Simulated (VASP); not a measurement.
# KF (Pm-3m) in VASP: a series of runs

Aim: see how the results for KF move with the level of theory and the settings. Levels: PBE, vdW-DF2, r2SCAN50+D3(BJ). Tasks: evGW0 quasiparticle levels, band structure, elastic constants.

Program: VASP 6.6.1. These are calculated values, not measurements. Logs are shortened: lines on timing, memory, paths and dates and some standing lists are left out, and cuts for length are marked.

## Step 1: Starting point

Symmetry: Pm-3m, No. 221, cubic system. The conventional cell has a = 3.259 Å, b = 3.259 Å, c = 3.259 Å, α = 90.00°, β = 90.00°, γ = 90.00°. K (site symmetry m-3m) is surrounded by 8 F at 2.82 Å. F (site symmetry m-3m) has 8 K at 2.82 Å as nearest neighbours.

The cell comes from a database or a generator and needn't be the stable form of this composition.

## Step 2: EvGW0 quasiparticle levels, PBE

Input file POSCAR:

```
KF
1.0
    3.2589550000      0.0000000000      0.0000000000
    0.0000000000      3.2589550000      0.0000000000
    0.0000000000      0.0000000000      3.2589550000
K F
1 1
Direct
    0.0000000000      0.0000000000      0.0000000000
    0.5000000000      0.5000000000      0.5000000000
```

Input file INCAR.step1:

```
PREC = Accurate
ENCUT = 500
EDIFF = 1E-8
ISMEAR = 0
SIGMA = 0.01
LREAL = False
LASPH = True
NELM = 60
ALGO = Normal
LWAVE = True
LCHARG = False
GGA = PE
```

Input file INCAR.step2:

```
PREC = Accurate
ENCUT = 500
EDIFF = 1E-8
ISMEAR = 0
SIGMA = 0.01
LREAL = False
LASPH = True
NELM = 1
ALGO = Exact
LWAVE = True
LCHARG = False
GGA = PE
NBANDS = 230
LOPTICS = True
ISTART = 1
```

Input file INCAR.step3:

```
PREC = Accurate
ENCUT = 500
EDIFF = 1E-8
ISMEAR = 0
SIGMA = 0.01
LREAL = False
LASPH = True
ALGO = EVGW0
LWAVE = False
LCHARG = False
GGA = PE
NELMGW = 4
NBANDS = 230
ENCUTGW = 200
NOMEGA = 48
PRECFOCK = Fast
ISTART = 1
NBANDSGW = 16
```

Input file KPOINTS:

```
Automatic mesh
0
Gamma
  5 5 5
```

Potentials or basis: VASP PAW PBE potentials, release 64 (K_sv_GW, F_GW).

Command:

```console
cat potpaw_PBE.64/K_sv_GW/POTCAR potpaw_PBE.64/F_GW/POTCAR > POTCAR
cp INCAR.step1 INCAR
mpirun -np 1 vasp_std > vasp.out
cp INCAR.step2 INCAR
mpirun -np 1 vasp_std > vasp.out
cp INCAR.step3 INCAR
mpirun -np 1 vasp_std > vasp.out
```

OUTCAR:

```text
PREC = Accurate
   ENCUT = 500
   EDIFF = 1E-8
   ISMEAR = 0
   LREAL = False
   LASPH = True
   GGA = PE
   NELMGW = 4
   ENCUTGW = 200
   PRECFOCK = Fast
   ISTART = 1

 ion  position               nearest neighbor table
   1  0.000  0.000  0.000-
   2  0.500  0.500  0.500-

  LATTYP: Found a simple cubic cell.
 ALAT       =     3.2589550000

  Lattice vectors:

 A1 = (   3.2589550000,   0.0000000000,   0.0000000000)
 A2 = (   0.0000000000,   3.2589550000,   0.0000000000)
 A3 = (   0.0000000000,   0.0000000000,   3.2589550000)

Analysis of symmetry for initial positions (statically):
=====================================================================
 Subroutine PRICEL returns:
 Original cell was already a primitive cell.

 Routine SETGRP: Setting up the symmetry group for a
 simple cubic supercell.

 Subroutine GETGRP returns: Found 48 space group operations
 (whereof 48 operations were pure point group operations)
 out of a pool of 48 trial point group operations.

The static configuration has the point symmetry O_h .

Analysis of symmetry for dynamics (positions and initial velocities):
=====================================================================
 Subroutine PRICEL returns:
 Original cell was already a primitive cell.

 Routine SETGRP: Setting up the symmetry group for a
 simple cubic supercell.

 Subroutine GETGRP returns: Found 48 space group operations
 (whereof 48 operations were pure point group operations)
 out of a pool of 48 trial point group operations.

The dynamic configuration has the point symmetry O_h .

 Subroutine INISYM returns: Found 48 space group operations
 (whereof 48 operations are pure point group operations),
 and found     1 'primitive' translations

----------------------------------------------------------------------------------------

                                     Primitive cell

  volume of cell :      34.6127

  direct lattice vectors                    reciprocal lattice vectors
     3.258955000  0.000000000  0.000000000     0.306846827  0.000000000  0.000000000
     0.000000000  3.258955000  0.000000000     0.000000000  0.306846827  0.000000000
     0.000000000  0.000000000  3.258955000     0.000000000  0.000000000  0.306846827

  length of vectors
     3.258955000  3.258955000  3.258955000     0.306846827  0.306846827  0.306846827

  position of ions in fractional coordinates (direct lattice)
     0.000000000  0.000000000  0.000000000
     0.500000000  0.500000000  0.500000000

  ion indices of the primitive-cell ions
   primitive index   ion index
                 1           1
                 2           2

----------------------------------------------------------------------------------------

 KPOINTS: Automatic mesh

Automatic generation of k-mesh.
 Grid dimensions read from file:
 generate k-points for:    5    5    5

 Generating k-lattice:

  Cartesian coordinates                     Fractional coordinates (reciprocal lattice)
     0.061369365  0.000000000  0.000000000     0.200000000  0.000000000  0.000000000
     0.000000000  0.061369365  0.000000000     0.000000000  0.200000000  0.000000000
     0.000000000  0.000000000  0.061369365     0.000000000  0.000000000  0.200000000

  Length of vectors
     0.061369365  0.061369365  0.061369365

  Shift w.r.t. Gamma in fractional coordinates (k-lattice)
     0.000000000  0.000000000  0.000000000

 Subroutine IBZKPT returns following result:
 ===========================================

 Found     10 irreducible k-points:

 Following reciprocal coordinates:
            Coordinates               Weight
  0.000000  0.000000  0.000000      1.000000
  0.200000  0.000000  0.000000      6.000000
  0.400000  0.000000  0.000000      6.000000
  0.200000  0.200000  0.000000     12.000000
  0.400000  0.200000  0.000000     24.000000
  0.400000  0.400000  0.000000     12.000000
  0.200000  0.200000  0.200000      8.000000
  0.400000  0.200000  0.200000     24.000000
  0.400000  0.400000  0.200000     24.000000
  0.400000  0.400000  0.400000      8.000000
   k-points           NKPTS =     10   k-points in BZ     NKDIM =    125   number of bands    NBANDS=    230
   number of dos      NEDOS =    301   number of ions     NIONS =      2
   total plane-waves  NPLWV =  13824
   dimension x,y,z NGX =    24 NGY =   24 NGZ =   24
   dimension x,y,z NGXF=    48 NGYF=   48 NGZF=   48
   ions per type =               1   1
   NGX,Y,Z   is equivalent  to a cutoff of  12.24, 12.24, 12.24 a.u.
   NGXF,Y,Z  is equivalent  to a cutoff of  24.49, 24.49, 24.49 a.u.
 SYSTEM =  unknown system
   PREC   = accura    normal or accurate (medium, high low for compatibility)
   ISTART =      1    job   : 0-new  1-cont  2-samecut
   ICHARG =      0    charge: 1-file 2-atom 10-const
   ISPIN  =      1    spin polarized calculation?
   LNONCOLLINEAR =      F non collinear calculations
   LSORBIT =      F    spin-orbit coupling
   LASPH  =      T    aspherical Exc in radial PAW
   ENCUT  =  500.0 eV  36.75 Ry    6.06 a.u.   5.94  5.94  5.94*2*pi/ulx,y,z
   NELM   =     60;   NELMIN=  2; NELMDL=  0     # of ELM steps
   EDIFF  = 0.1E-07   stopping-criterion for ELM
   LREAL  =      F    real-space projection
   EDIFFG = 0.1E-06   stopping-criterion for IOM
   NSW    =      0    number of steps for IOM
   IBRION =     -1    ionic relax: 0-MD 1-quasi-New 2-CG
   NFREE  =      0    steps in history (QN), initial steepest desc. (CG)
   ISIF   =      0    stress and relaxation
   ISYM   =      3    0-nonsym 1-usesym 2-fastsym
   POTIM  = 0.5000    time-step for ionic-motion
   TEBEG  =    0.0;   TEEND  =   0.0 temperature during run
   PSTRESS=    0.0 pullay stress
   NELECT =      16.0000    total number of electrons
   NUPDOWN=      -1.0000    fix difference up-down
   EMIN   =  10.00;   EMAX   =-10.00  energy-range for DOS
   EFERMI =   0.00;   METHOD = LEGACY
   ISMEAR =     0;   SIGMA  =   0.01  broadening in eV -4-tet -1-fermi 0-gaus
   EFERMI_NEDOS =   21; number of points for ismear=-14 and -15
   IALGO  =     38    algorithm
   IMIX   =      4    mixing-type and parameters
     AMIX     =   0.40;   BMIX     =  1.00
     AMIX_MAG =   1.60;   BMIX_MAG =  1.00
  volume/ion in A,a.u.               =      17.31       116.79
  Fermi-wavevector in a.u.,A,eV,Ry     =   1.265814  2.392041 21.800402  1.602284
  Thomas-Fermi vector in A             =   2.399047
   LORBIT       =      0    0 simple, 1 ext, 2 COOP (PROOUT), +10 PAW based schemes
   GGA     = PE    functional components
   LHFCALC =     T    Hartree Fock is set to
   PRECFOCK=fast      Normal, Fast or Accurate (Low or Medium for compatibility)
   ENCUT4O =  -1.0   cutoff for four orbital integrals eV
   NKREDX  =     1    reduce k-point grid by
   NKREDY  =     1    reduce k-point grid by
   NKREDZ  =     1    reduce k-point grid by
   AEXX    =    1.0000 exact exchange contribution
   HFSCREEN=    0.0000 screening length (either q_TF or 0.3 A-1)
   HFSCREENC=   0.0000 screening length for correlation (either q_TF or 0.3 A-1)
   ENCUTFOCK=  -1.0 apply spherical cutoff to Coloumb kernel
   IVDW    =     0    specifies the selected vdW correction
   LEPSILON=     F    determine dielectric tensor
   LRPA    =     F    only Hartree local field effects (RPA)
   LRPAFORCE           =     F    calculate RPA forces
   ENCUTGW             = 200.0    cutoff for response function in eV
   ENCUTGWSOFT         = 160.0    soft cutoff for Coulomb kernel in GW response function in eV
   ENCUTLF             =  -1.0    cutoff for local field effects
   NELMGW              =     4    number of iterations in solving QP/BSE equation
   NELMHF              =     1    number of iterations in the inner HF iteration
   NKREDLFX            =     1    NKREDLFY  =   1   NKREDLFZ  =   1
 non-spin polarized calculation
 Gauss-broadening in eV      SIGMA  =   0.01
  energy-cutoff  :      500.00
  volume of cell :       34.61
 maximum number of plane-waves:       904
 NGX is ok and might be reduce to    24
  NGX = 14; NGY = 14; NGZ = 14
   NGX = 11   NGY = 11   NGZ = 11
 maximum number of plane-waves:       251

 QP shifts <psi_nk| G(iteration)W_0 |psi_nk>: iteration 1
 for sc-GW calculations column KS-energies equals QP-energies in previous step
 and V_xc(KS)=  KS-energies - (<T + V_ion + V_H > + <T+V_H+V_ion>^1  + <V_x>^1)

 k-point   1 :       0.0000    0.0000    0.0000
  band No.  KS-energies  QP-energies   sigma(KS)   V_xc(KS)     V^pw_x(r,r')   Z            occupation Imag(sigma)

      1     -26.4317     -28.6448     -21.8080     -18.3602     -30.6437       0.6419       2.0000       0.7031
      2     -18.3212     -21.7959     -27.8279     -22.8813     -36.8961       0.7024       2.0000       0.7879
      3      -9.4630     -12.9508     -22.3310     -18.1266     -24.9411       0.8295       2.0000       0.1098
      4      -9.4630     -12.9508     -22.3310     -18.1266     -24.9411       0.8295       2.0000       0.1098
      5      -9.4630     -12.9508     -22.3310     -18.1266     -24.9411       0.8295       2.0000       0.1098
      6       0.5175      -1.8645     -24.9747     -21.9041     -29.6629       0.7757       2.0000       0.1522
[... 8 lines left out ...]
     15      21.3697      23.1465      -8.6691     -10.7320      -4.4238       0.8613       0.0000      -0.3701
     16      21.3697      23.1465      -8.6691     -10.7320      -4.4238       0.8613       0.0000      -0.3701

 k-point   2 :       0.2000    0.0000    0.0000
  band No.  KS-energies  QP-energies   sigma(KS)   V_xc(KS)     V^pw_x(r,r')   Z            occupation Imag(sigma)

      1     -26.3891     -28.6081     -21.8547     -18.4014     -30.6702       0.6426       2.0000       0.6952
      2     -18.3289     -21.7937     -27.7983     -22.8503     -36.8628       0.7002       2.0000       0.7896
      3      -9.7092     -13.2196     -22.1274     -17.8899     -24.7617       0.8284       2.0000       0.1114
      4      -9.4256     -12.9106     -22.3716     -18.1718     -24.9683       0.8298       2.0000       0.1067
      5      -9.4256     -12.9106     -22.3716     -18.1718     -24.9683       0.8298       2.0000       0.1067
      6       0.0652      -2.3835     -23.8195     -20.6570     -28.3421       0.7743       2.0000       0.1540
[... 8 lines left out ...]
     15      19.1420      21.4411      -9.3596     -12.0826      -5.1995       0.8444       0.0000      -0.2670
     16      19.8378      21.4591      -6.4941      -8.3492      -2.6406       0.8740       0.0000      -0.2477

 k-point   3 :       0.4000    0.0000    0.0000
  band No.  KS-energies  QP-energies   sigma(KS)   V_xc(KS)     V^pw_x(r,r')   Z            occupation Imag(sigma)

      1     -26.3188     -28.5511     -21.9322     -18.4710     -30.7154       0.6450       2.0000       0.6820
      2     -18.3455     -21.8091     -27.7381     -22.7882     -36.7949       0.6997       2.0000       0.7929
      3     -10.0771     -13.6351     -21.8767     -17.5866     -24.5575       0.8293       2.0000       0.1120
      4      -9.3638     -12.8487     -22.4392     -18.2478     -25.0139       0.8314       2.0000       0.1016
      5      -9.3638     -12.8487     -22.4392     -18.2478     -25.0139       0.8314       2.0000       0.1016
      6      -0.5476      -3.1049     -22.6371     -19.3351     -27.0465       0.7745       2.0000       0.1614
[... 720 lines left out ...]
      1     -29.6666     -29.7062     -22.1321      -7.5935     -30.8081       0.6719       2.0000       0.6253
      2     -22.9471     -23.0028     -27.8384       4.8186     -37.0660       0.7665       2.0000       1.0740
      3     -14.2219     -14.2337     -21.5427       7.3064     -24.3984       0.8246       2.0000       0.1383
      4     -14.2044     -14.2160     -21.5759       7.3575     -24.4302       0.8260       2.0000       0.1367
      5     -13.6153     -13.6266     -22.0670       8.4381     -24.8281       0.8288       2.0000       0.1052
      6      -3.2868      -3.3087     -23.5070      20.1920     -28.1449       0.7752       2.0000       0.1638
[... 8 lines left out ...]
     15      20.5347      20.5366     -10.5007      31.0377      -6.1563       0.8176       0.0000      -0.2198
     16      22.0598      22.0633      -9.4326      31.4966      -4.9904       0.8506       0.0000      -0.2402

 k-point  10 :       0.4000    0.4000    0.4000
  band No. old QP-enery  QP-energies   sigma(KS)   T+V_ion+V_H  V^pw_x(r,r')   Z            occupation Imag(sigma)

      1     -29.6165     -29.6552     -22.1884      -7.4857     -30.8480       0.6725       2.0000       0.6230
      2     -22.8971     -22.9519     -27.9205       4.9520     -37.1537       0.7675       2.0000       1.0698
      3     -14.1299     -14.1415     -21.6439       7.5000     -24.4702       0.8282       2.0000       0.1259
      4     -14.1032     -14.1145     -21.6778       7.5610     -24.4851       0.8286       2.0000       0.1180
      5     -14.1032     -14.1145     -21.6778       7.5610     -24.4851       0.8286       2.0000       0.1180
      6      -3.4715      -3.4934     -23.0979      19.5981     -27.7180       0.7748       2.0000       0.1673
[... 8 lines left out ...]
     15      20.8131      20.8151      -9.7510      30.5666      -5.4063       0.8225       0.0000      -0.1986
     16      20.8131      20.8151      -9.7510      30.5666      -5.4063       0.8225       0.0000      -0.1986
```

It took 37 min on 1 thread of Intel Xeon Platinum 8375C at 2.90GHz (Ice Lake), shared host; peak memory 0.72 GiB.

Results:

| Quantity | Value |
| --- | --- |
| Band gap on the k mesh, mean-field level | 6.30 eV, indirect (least direct gap 6.32 eV) |
| Quasiparticle gap | 10.59 eV |
| Least direct quasiparticle gap | 10.62 eV |

Quasiparticle gap after each update of the energies (eV): 9.84, 10.47, 10.57, 10.59

Caveat: bands, screening cutoff and mesh are small and nothing is extrapolated, so the quasiparticle values aren't converged; an odd mesh through Γ misses points on the zone boundary, where band edges often lie.

[end of part 1 of 2]
